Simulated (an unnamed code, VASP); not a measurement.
# PbI2: VASP beside the unnamed code

One calculation is typed for both programs; each brings its own data sets. How far apart do they land? The cell is taken from a series of runs on this material, whose earlier steps may have relaxed, scaled, displaced or heated it; both programs get it as it stands.

Calculated with the unnamed code; plane waves, with VASP 6.6.1 beside it; PBEsol.

### Step 1. The starting structure

The cell holds 3 atoms: 1 Pb and 2 I. Cell: a = 4.668 Å, b = 4.668 Å, c = 18.730 Å, α = 90.0°, β = 90.0°, γ = 120.0°. Vacuum lies along c.

Coordinates:

```cif
data_structure
_symmetry_space_group_name_H-M 'P 1'
_symmetry_Int_Tables_number 1
_cell_length_a 4.6678
_cell_length_b 4.6678
_cell_length_c 18.7300
_cell_angle_alpha 90.000
_cell_angle_beta 90.000
_cell_angle_gamma 120.000
_cell_volume 353.42
loop_
_atom_site_label
_atom_site_type_symbol
_atom_site_fract_x
_atom_site_fract_y
_atom_site_fract_z
_atom_site_occupancy
Pb1 Pb 0.33333 0.66667 0.50000 1
I2 I 0.00000 0.00000 0.59954 1
I3 I 0.66667 0.33333 0.40046 1
```

### Step 2. VASP: single point, PBEsol

With cell and atoms fixed, the geometry can't cause a difference; cores, projectors, grids and the points listed under the comparison can.

Lines of VASP's logs that name or quote its potential files are left out.

The input, INCAR:

```
ALGO = Normal
EDIFF = 1E-6
ENCUT = 520
GGA = PS
ISIF = 2
ISMEAR = 0
LASPH = T
LCHARG = T
LELF = T
LREAL = F
LVHAR = T
LWAVE = F
NBANDS = 21
NELM = 100
PREC = Accurate
SIGMA = 0.01
```

The input, POSCAR:

```
PbI2
1.0
    4.6677666308      0.0000000000      0.0000000000
   -2.3338833154      4.0424044812      0.0000000000
    0.0000000000      0.0000000000     18.7300000000
Pb I
1 2
Direct
    0.3333333333      0.6666666667      0.5000000000
    0.0000000000      0.0000000000      0.5995449117
    0.6666666667      0.3333333333      0.4004550883
```

The input, KPOINTS:

```
k-points
0
Gamma
  7 7 1
```

The projector-augmented-wave data sets are Pb_d and I (PBE family, release 64).

On the command line:

```
> mpirun -np 1 vasp_std > vasp.out
```

Numbers of over 12 decimals in the logs are rounded to 6 here.

The program printed:

```text
[banner, memory and clock lines left out]
POSCAR found type information on POSCAR PbI
 POSCAR found :  2 types and       3 ions
|                                                                             |
|                                                                             |
|     You enforced a specific xc type in the INCAR file but a different       |
|     [... a line on the potential file left out ...]
|     I HOPE YOU KNOW WHAT YOU ARE DOING!                                     |
|                                                                             |

 LDA part: xc-table for (Slater+PW92), standard interpolation
 POSCAR, INCAR and KPOINTS ok, starting setup
 FFT: planning ... GRIDC
 FFT: planning ... GRID_SOFT
 FFT: planning ... GRID
 WAVECAR not read
 entering main loop
N       E                     dE             d eps       ncg     rms          rms(c)
DAV:   1     0.231874621762E+03    0.23187E+03   -0.10121E+04   352   0.984E+02
DAV:   2     0.162196816471E+02   -0.21565E+03   -0.21085E+03   459   0.245E+02
DAV:   3    -0.851100664813E+01   -0.24731E+02   -0.24598E+02   415   0.947E+01
DAV:   4    -0.947318333294E+01   -0.96218E+00   -0.96173E+00   502   0.274E+01
DAV:   5    -0.948431945864E+01   -0.11136E-01   -0.11136E-01   476   0.238E+00    0.313E+00
DAV:   6    -0.927739182603E+01    0.20693E+00   -0.49998E-01   428   0.447E+00    0.207E+00
DAV:   7    -0.926970160321E+01    0.76902E-02   -0.22971E-01   452   0.222E+00    0.781E-01
DAV:   8    -0.926757467484E+01    0.21269E-02   -0.35987E-02   389   0.141E+00    0.290E-01
DAV:   9    -0.926785422878E+01   -0.27955E-03   -0.29247E-03   406   0.352E-01    0.974E-02
DAV:  10    -0.926792327463E+01   -0.69046E-04   -0.41797E-04   376   0.163E-01    0.290E-02
DAV:  11    -0.926795210113E+01   -0.28827E-04   -0.42812E-05   457   0.382E-02    0.160E-02
DAV:  12    -0.926797094716E+01   -0.18846E-04   -0.10493E-05   391   0.181E-02    0.233E-03
DAV:  13    -0.926797711882E+01   -0.61717E-05   -0.69046E-07   307   0.472E-03    0.126E-03
DAV:  14    -0.926799588201E+01   -0.18763E-04   -0.52341E-07   325   0.642E-03    0.705E-04
DAV:  15    -0.926800602059E+01   -0.10139E-04   -0.83113E-08   284   0.246E-03    0.545E-04
DAV:  16    -0.926801498324E+01   -0.89627E-05   -0.11447E-07   320   0.159E-03    0.400E-04
DAV:  17    -0.926801623378E+01   -0.12505E-05   -0.30575E-08   295   0.133E-03    0.215E-04
DAV:  18    -0.926801629126E+01   -0.57476E-07   -0.60370E-09   263   0.604E-04
   1 F= -.92680163E+01 E0= -.92680163E+01  d E =-.801047E-16
```

Parts of OUTCAR (step 2):

```text
 ion  position               nearest neighbor table
   1  0.333  0.667  0.500-   3 3.28   2 3.28   3 3.28   2 3.28   2 3.28   3 3.28
   2  0.000  0.000  0.600-   1 3.28   1 3.28   1 3.28
   3  0.667  0.333  0.400-   1 3.28   1 3.28   1 3.28

----------------------------------------------------------------------------------------

  volume of cell :     353.4164

  direct lattice vectors                    reciprocal lattice vectors
     4.667766631  0.000000000  0.000000000     0.214235218  0.123688761  0.000000000
    -2.333883315  4.042404481  0.000000000     0.000000000  0.247377521  0.000000000
     0.000000000  0.000000000 18.730000000     0.000000000  0.000000000  0.053390283

 Following reciprocal coordinates:
            Coordinates               Weight
  0.000000  0.000000  0.000000      1.000000
  0.142857 -0.000000  0.000000      6.000000
  0.285714 -0.000000  0.000000      6.000000
  0.428571 -0.000000  0.000000      6.000000
  0.142857  0.142857  0.000000      6.000000
  0.285714  0.142857  0.000000     12.000000
  0.428571  0.142857  0.000000      6.000000
  0.285714  0.285714  0.000000      6.000000
   k-points           NKPTS =      8   k-points in BZ     NKDIM =      8   number of bands    NBANDS=     21
   number of dos      NEDOS =    301   number of ions     NIONS =      3
   total plane-waves  NPLWV = 181440
   dimension x,y,z NGX =    36 NGY =   36 NGZ =  140
   dimension x,y,z NGXF=    72 NGYF=   72 NGZF=  280
   ions per type =               1   2
   NGX,Y,Z   is equivalent  to a cutoff of  12.82, 12.82, 12.43 a.u.
   NGXF,Y,Z  is equivalent  to a cutoff of  25.64, 25.64, 24.85 a.u.
 SYSTEM =  unknown system
   PREC   = accura    normal or accurate (medium, high low for compatibility)
   ISTART =      0    job   : 0-new  1-cont  2-samecut
   ICHARG =      2    charge: 1-file 2-atom 10-const
[...]
LORBIT       =      0    0 simple, 1 ext, 2 COOP (PROOUT), +10 PAW based schemes
   GGA     = PS    functional components
   LHFCALC =     F    Hartree Fock is set to
   AEXX    =    0.0000 exact exchange contribution
   IVDW    =     0    specifies the selected vdW correction
   LEPSILON=     F    determine dielectric tensor
   LRPA    =     F    only Hartree local field effects (RPA)
 non-spin polarized calculation
 Gauss-broadening in eV      SIGMA  =   0.01
  energy-cutoff  :      520.00
  volume of cell :      353.42
 maximum number of plane-waves:      9539
 NGX is ok and might be reduce to    36
   NGX = 17   NGY = 17   NGZ = 69

 number of electron      28.0000000 magnetization

 Free energy of the ion-electron system (eV)
  ---------------------------------------------------
  PAW double counting   =      2133.51076574    -2064.14691196
  entropy T*S    EENTRO =        -0.00000000
  ext. energy  EPLUGINS =         0.00000000
  ---------------------------------------------------
  free energy    TOTEN  =        -9.26801629 eV

  energy without entropy =       -9.26801629  energy(sigma->0) =       -9.26801629

 E-fermi :  -3.3519

 val. band max:       -3.4065000277   @ k =   0.1429   0.1429   0.0000
 cond. band min:      -0.9640082960   @ k =   0.0000   0.0000   0.0000
 fundamental gap:      2.4424917317
 Fermi energy:        -3.3519238414

 k-point     1 :       0.0000    0.0000    0.0000
  band No.  band energies     occupation
      1     -19.2045      2.00000
      2     -19.2045      2.00000
      3     -19.1981      2.00000
      4     -19.1893      2.00000
      5     -19.1893      2.00000
      6     -15.0092      2.00000
      7     -14.5311      2.00000
      8      -9.9383      2.00000
      9      -4.2640      2.00000
     10      -4.1221      2.00000
     11      -4.1221      2.00000
     12      -3.8927      2.00000
     13      -3.8927      2.00000
     14      -3.7619      2.00000
     15      -0.9640      0.00000
     16       0.0152      0.00000
     17       0.0152      0.00000
     18       2.4301      0.00000
     19       2.8145      0.00000
     20       3.3877      0.00000
     21       3.9753      0.00000

 k-point     2 :       0.1429   -0.0000    0.0000
  band No.  band energies     occupation
      1     -19.2103      2.00000
      2     -19.2031      2.00000
      3     -19.1964      2.00000
      4     -19.1901      2.00000
      5     -19.1881      2.00000
      6     -14.9332      2.00000
      7     -14.4915      2.00000
      8     -10.0209      2.00000
      9      -4.7619      2.00000
     10      -4.3538      2.00000
     11      -4.3392      2.00000
     12      -4.1790      2.00000
     13      -3.8560      2.00000
     14      -3.4385      2.00000
     15      -0.5224      0.00000
     16       0.0380      0.00000
     17       0.1953      0.00000
     18       2.7779      0.00000
     19       2.8800      0.00000
     20       3.5425      0.00000
     21       3.7935      0.00000

 k-point     3 :       0.2857   -0.0000    0.0000
  band No.  band energies     occupation
      1     -19.2237      2.00000
      2     -19.2014      2.00000
      3     -19.1950      2.00000
      4     -19.1888      2.00000
      5     -19.1837      2.00000
      6     -14.7391      2.00000
      7     -14.4094      2.00000
      8     -10.2397      2.00000
      9      -5.5066      2.00000
     10      -4.7952      2.00000
     11      -4.7026      2.00000
     12      -4.1249      2.00000
     13      -3.9018      2.00000
     14      -3.5771      2.00000
     15      -0.2772      0.00000
     16       0.5021      0.00000
     17       0.6783      0.00000
     18       2.7420      0.00000
     19       3.1874      0.00000
     20       3.5133      0.00000
     21       4.3057      0.00000

------------------------ aborting loop because EDIFF is reached ----------------------------------------

  FORCE on cell =-STRESS in cart. coord.  units (eV):
  Direction    XX          YY          ZZ          XY          YZ          ZX
  --------------------------------------------------------------------------------------
  augment    48.58079    48.58081    48.51487     0.00002    -0.00000     0.00000
  -------------------------------------------------------------------------------------
  Total       -1.2336396     -1.2336396     -0.9446243     -0.0000000      0.0000000     -0.0000000
  in kB       -5.5925799     -5.5925799     -4.2823585     -0.0000000      0.0000000     -0.0000000
  external PRESSURE =      -5.1558394 kB  Pullay stress =       0.0000000 kB

 VOLUME and BASIS-vectors are now :
 -----------------------------------------------------------------------------
  energy-cutoff  :      520.00
  volume of cell :      353.42
      direct lattice vectors                 reciprocal lattice vectors
     4.667766631  0.000000000  0.000000000     0.214235218  0.123688761  0.000000000
    -2.333883315  4.042404481  0.000000000     0.000000000  0.247377521  0.000000000
     0.000000000  0.000000000 18.730000000     0.000000000  0.000000000  0.053390283

 POSITION                                       TOTAL-FORCE (eV/Angst)
 -----------------------------------------------------------------------------------
     -0.00000      2.69494      9.36500         0.000000      0.000000      0.000000
      0.00000      0.00000     11.22948         0.000000     -0.000000     -0.248413
      2.33388      1.34747      7.50052        -0.000000      0.000000      0.248413
 -----------------------------------------------------------------------------------
    total drift:                                0.000000     -0.000000     -0.000000

  FREE ENERGIE OF THE ION-ELECTRON SYSTEM (eV)
  ---------------------------------------------------
  free  energy   TOTEN  =        -9.2680162913 eV

  energy  without entropy=       -9.2680162913  energy(sigma->0) =       -9.26801629

[... 5 further parts left out ...]
```

### Step 3. The unnamed code: single point, PBEsol

The unnamed code runs on its default PAW (the set named soft_2) files.

The same cell, functional and mesh now go to the unnamed code, which takes its cutoff from its data sets.

The input, input.yaml:

```yaml
crystal:
  lattice:
    - [4.6677666308, 0.0, 0.0]
    - [-2.3338833154, 4.0424044812, 0.0]
    - [0.0, 0.0, 18.73]
  atoms:
    - { symbol: Pb, position: [0.3333333333, 0.6666666667, 0.5] }
    - { symbol: I, position: [0.0, 0.0, 0.5995449117] }
    - { symbol: I, position: [0.6666666667, 0.3333333333, 0.4004550883] }
kpoints:
  mp_grid: { grid: [7, 7, 1] }
scf:
  occupations: { method: fixed }
hamiltonian:
  xc: pbesol
  pseudopotentials: { kind: paw }
output:
  optics:
    e_range: [0, 20]
    de: 0.05
    sigma: 0.1
    nscf_kmesh: { grid: [12, 12, 1] }
    bands: { spectra_wanted_up_to: 20 }
```

On the command line:

```
> dft run input.yaml --threads 4 --pin off --max-ram 8192MiB --backend cpu --events-out ev --progress --plain --runs-dir out
```

The program printed:

```text
Engine: dft, x86_64-unknown-linux-gnu
Pseudopotentials: kind: paw
Pseudopotential: Pb, paw, valence charge 14, recommended cutoff 420 eV (normal), Pb.paw
Pseudopotential: I, paw, valence charge 17, recommended cutoff 420 eV (normal), I.paw
Functional definition: PBEsol
  exchange = pbesol_x
  correlation = pbesol_c
Crystal: 3 atoms, lattice volume = 353.416 Å³
Basis set: ecut = 420 eV, 6873 PW (Γ)
Bands: 29, of which v1, the nominal top of the filled ones, is band 24 counted from 1 (23 counted from 0)
Symmetry: 12 space group operations
Space group: P-3m1 (ITA 164), of the structure as read, at distance tolerance 7.1e-5 Å
k-points: 8 of 49
Non-local potential: Pb, projectors of the file, l = 0: 2, l = 1: 2, l = 2: 2, l = 3: 2
Non-local potential: I, projectors of the file, l = 0: 2, l = 1: 2, l = 2: 2, l = 3: 2
PAW form: soft (Blöchl's): semilocal exchange-correlation on the pseudo side does not see the compensation charge
PAW frozen core: Pb, regenerated for the run's functional, and the local potential with it (the file was generated under x = pbe(κ = 0.804, μ = 0.219515), c = pbe(β = 0.066725))
PAW frozen core: I, regenerated for the run's functional, and the local potential with it (the file was generated under x = pbe(κ = 0.804, μ = 0.219515), c = pbe(β = 0.066725))
PAW one-centre angular grid: Pb, 590 points (default); XC on 64 Gauss nodes
PAW one-centre angular grid: I, 590 points (default); XC on 64 Gauss nodes
Initial density: superposition of atomic densities (neutral atoms: chi_scale 0, normalization atom), corrected by the library's trained network
Initial wavefunctions: pseudopotential atomic-orbital guess
Functional: x = pbesol(κ = 0.804, μ = 0.123457), c = pbesol(β = 0.046)
SCF iter   1: F=—  HF=-26621.289262 eV  |F-HF|=—  |Δ(HF+E_count)|=         —  Δρ=1.35e-3  dr2=2.30e-2  ethr=1.77e-3  ⟨swp⟩=5.0  Hψ=902  notcnv=0  defer=16
preconditioner: auto → Resta (q_TF=auto, 1.956 Å⁻¹)  ε∞=1.6  [insulator: Δε(μ)=2.397 eV  Ē_g=13.149 eV  n_scr=52 (ndim 8)  ℏωp=10.5 eV  f_vac=0.624  ε∞_Penn≈1.6  vacuum switching on, ρ_ref=1.3e-2 e/Å³]
SCF iter   2: F=—  HF=-26621.284610 eV  |F-HF|=—  |Δ(HF+E_count)|=   4.65e-3  Δρ=7.04e-4  dr2=1.63e-3  ethr=4.78e-5  ⟨swp⟩=3.5  Hψ=399  notcnv=0  defer=23
SCF iter   3: F=—  HF=-26621.284690 eV  |F-HF|=—  |Δ(HF+E_count)|=   7.94e-5  Δρ=3.24e-4  dr2=3.21e-4  ethr=3.39e-6  ⟨swp⟩=3.0  Hψ=366  notcnv=0  defer=23
SCF iter   4: F=—  HF=-26621.284857 eV  |F-HF|=—  |Δ(HF+E_count)|=   1.68e-4  Δρ=1.31e-4  dr2=5.66e-5  ethr=6.68e-7  ⟨swp⟩=2.0  Hψ=272  notcnv=0  defer=23
SCF iter   5: F=—  HF=-26621.284898 eV  |F-HF|=—  |Δ(HF+E_count)|=   4.02e-5  Δρ=2.97e-5  dr2=2.77e-6  ethr=1.18e-7  ⟨swp⟩=3.0  Hψ=414  notcnv=0  defer=23
SCF iter   6: F=—  HF=-26621.284893 eV  |F-HF|=—  |Δ(HF+E_count)|=   4.33e-6  Δρ=4.37e-6  dr2=9.63e-8  ethr=5.78e-9  ⟨swp⟩=3.0  Hψ=422  notcnv=0  defer=20
SCF iter   7: F=—  HF=-26621.284893 eV  |F-HF|=—  |Δ(HF+E_count)|=   8.01e-8  Δρ=9.73e-7  dr2=3.42e-9  ethr=2.01e-10  ⟨swp⟩=2.0  Hψ=296  notcnv=0  defer=20
SCF iter   8: F=—  HF=-26621.284893 eV  |F-HF|=—  |Δ(HF+E_count)|=   5.17e-9  Δρ=2.31e-7  dr2=2.00e-10  ethr=7.12e-12  ⟨swp⟩=2.0  Hψ=416  notcnv=0  defer=20
SCF iter   9: F=-26621.284893 eV  HF=-26621.284893 eV  |F-HF|=1.09e-11  |Δ(HF+E_count)|=  9.82e-11  Δρ=3.77e-8  dr2=6.05e-12  ethr=1.00e-12  ⟨swp⟩=14.0  Hψ=1435  notcnv=0
SCF 1 converged in 9 iterations: F = -26621.284893 eV  dr2 = 6.05e-12
  greatest PAW one-centre occupation: 0.999 electrons in one spin orbital (limit 2), on the I atom at site 2 (counted from 0), in its partial waves of l = 2
NSCF: frozen V_eff on 19 k-points
NSCF: frozen V_eff on 1 k-points
[...]
output.optics: what the bands over the 128 summed would add to eps1, eps2 and the energy-loss function is held between a lower and an upper bound (7 Lanczos steps). eps1, eps2 and their loss function (loss_summed_bands) are given on every row as the summed bands alone make them. Along an axis, on a row where the two bounds hold the loss function to about 1 % of the greater of itself and 0.5 % of |1/eps|, its cell (loss_completed) is given, with the completed eps1 and eps2 that it is formed of (a cell that is left empty reads nan in the table and null in the record). The two bounds hold it so along every axis on all 401 rows up to 20.000 eV. [rest of the remark cut]
SCF converged after 9 iterations
Free energy (F): -26621.284893 eV
Harris-Foulkes:  -26621.284893 eV  (|F-HF|=1.09e-11)
Internal energy: -26621.284893 eV  (E = F + TS)
E sigma→0 (E₀):  -26621.284893 eV
Fermi energy:    -2.527708 eV
--- Per-component energies (eV) ---
  E_band       = -1219.950073
  E_kinetic    = 662.934233
  E_local      = -22052.824831  (includes V_loc(G=0)·N_el)
  E_nonlocal   = 174.020907
  E_hartree    = 10773.720777
  E_xc         = -472.066519
  E_vxc        = -387.547781  (∫ρ·V_xc dr)
  E_paw        = -19725.636556  (= ΣΔE_a)
  E_vpaw       = -1163.974193  (= ΣTr[D̂ρ^β])
  E_aug_tail   = 0.000095  (compensation charges beyond the density's cutoff)
  E_ewald      = 4017.680600
  E_core_change = 0.886401  (= ΣΔE_core)
  E_smearing   = -0.000000  (= −TS)
  E_closure    = 0.000000  (closes the sum)
  Σ components = -26621.284893   (vs F -26621.284893, Δ=0.00e0)
--- Band table (eV; the first three rows and the last of 8) ---
  k-point 0: bands = [... 20 lower, -3.2447, -3.0160, -3.0160, -2.8807, -0.0813, 0.8977, 0.8977, 3.3038, ... 1 higher]
  k-point 1: bands = [... 20 lower, -3.4630, -3.3021, -2.9795, -2.5593, 0.3600, 0.9198, 1.0773, 3.6497, ... 1 higher]
  k-point 2: bands = [... 20 lower, -3.8239, -3.2491, -3.0254, -2.6981, 0.6055, 1.3830, 1.5585, 3.6316, ... 1 higher]
  k-point 7: bands = [... 20 lower, -4.3318, -3.3749, -3.1915, -2.6083, 1.3371, 1.4766, 1.8571, 4.5089, ... 1 higher]
```

It took 33 s on 4 threads of Intel Xeon Platinum 8488C (Sapphire Rapids), shared host; peak memory 1.8 GiB.

### Step 4. Differences

Known differences besides the potentials themselves: fixed occupations in the unnamed code, narrow Gaussian smearing in VASP; the data sets hold 48 valence electrons in the unnamed code (on its default PAW (the set named soft_2) files) and 28 in VASP; the cutoff is 420 eV in the unnamed code and 520 eV in VASP; the unnamed code makes its cores anew for this functional, VASP keeps those of its PBE data sets. Total energies have different zeros and are not compared.

Both answers:

| quantity | unnamed code | VASP | difference |
| --- | --- | --- | --- |
| gap on the k mesh (eV) | 2.446 | 2.442 | +0.004 |

A gap on the mesh is an upper bound, since the band edges may lie between its points; neither run holds spin-orbit coupling, which can move the band edges of a compound of Pb. Where the cell holds vacuum, a pressure given here is an average over it and none of the material.

### Step 5. Results

```
difference in gap on the k mesh (single point, PBEsol) : 0.0040 eV
```

In words: The difference in gap on the k mesh is 0.0040 eV (single point, PBEsol), within the 0.08 eV picked in this series as the mark of a large difference. The data sets hold unlike numbers of valence electrons (48 in the unnamed code and 28 in VASP), so part of the differences may come from the potentials. How closely two codes agree says nothing of how well the functional describes the real material.

[Lines on the potential files, build, host, timing and source positions are cut from VASP's logs without a mark.]

[Logs are printed without paths, hosts, clocks, repeated set-up lines and the standing remarks that a program may print on its own settings, such as how far it seeks lower states.]

[Hosts, paths, dates, database ids (printed as entryN), source tags and the programs' standing remarks are cut or masked in the printed files.]

[VASP runs that did not converge can be left out without a line of their own.]
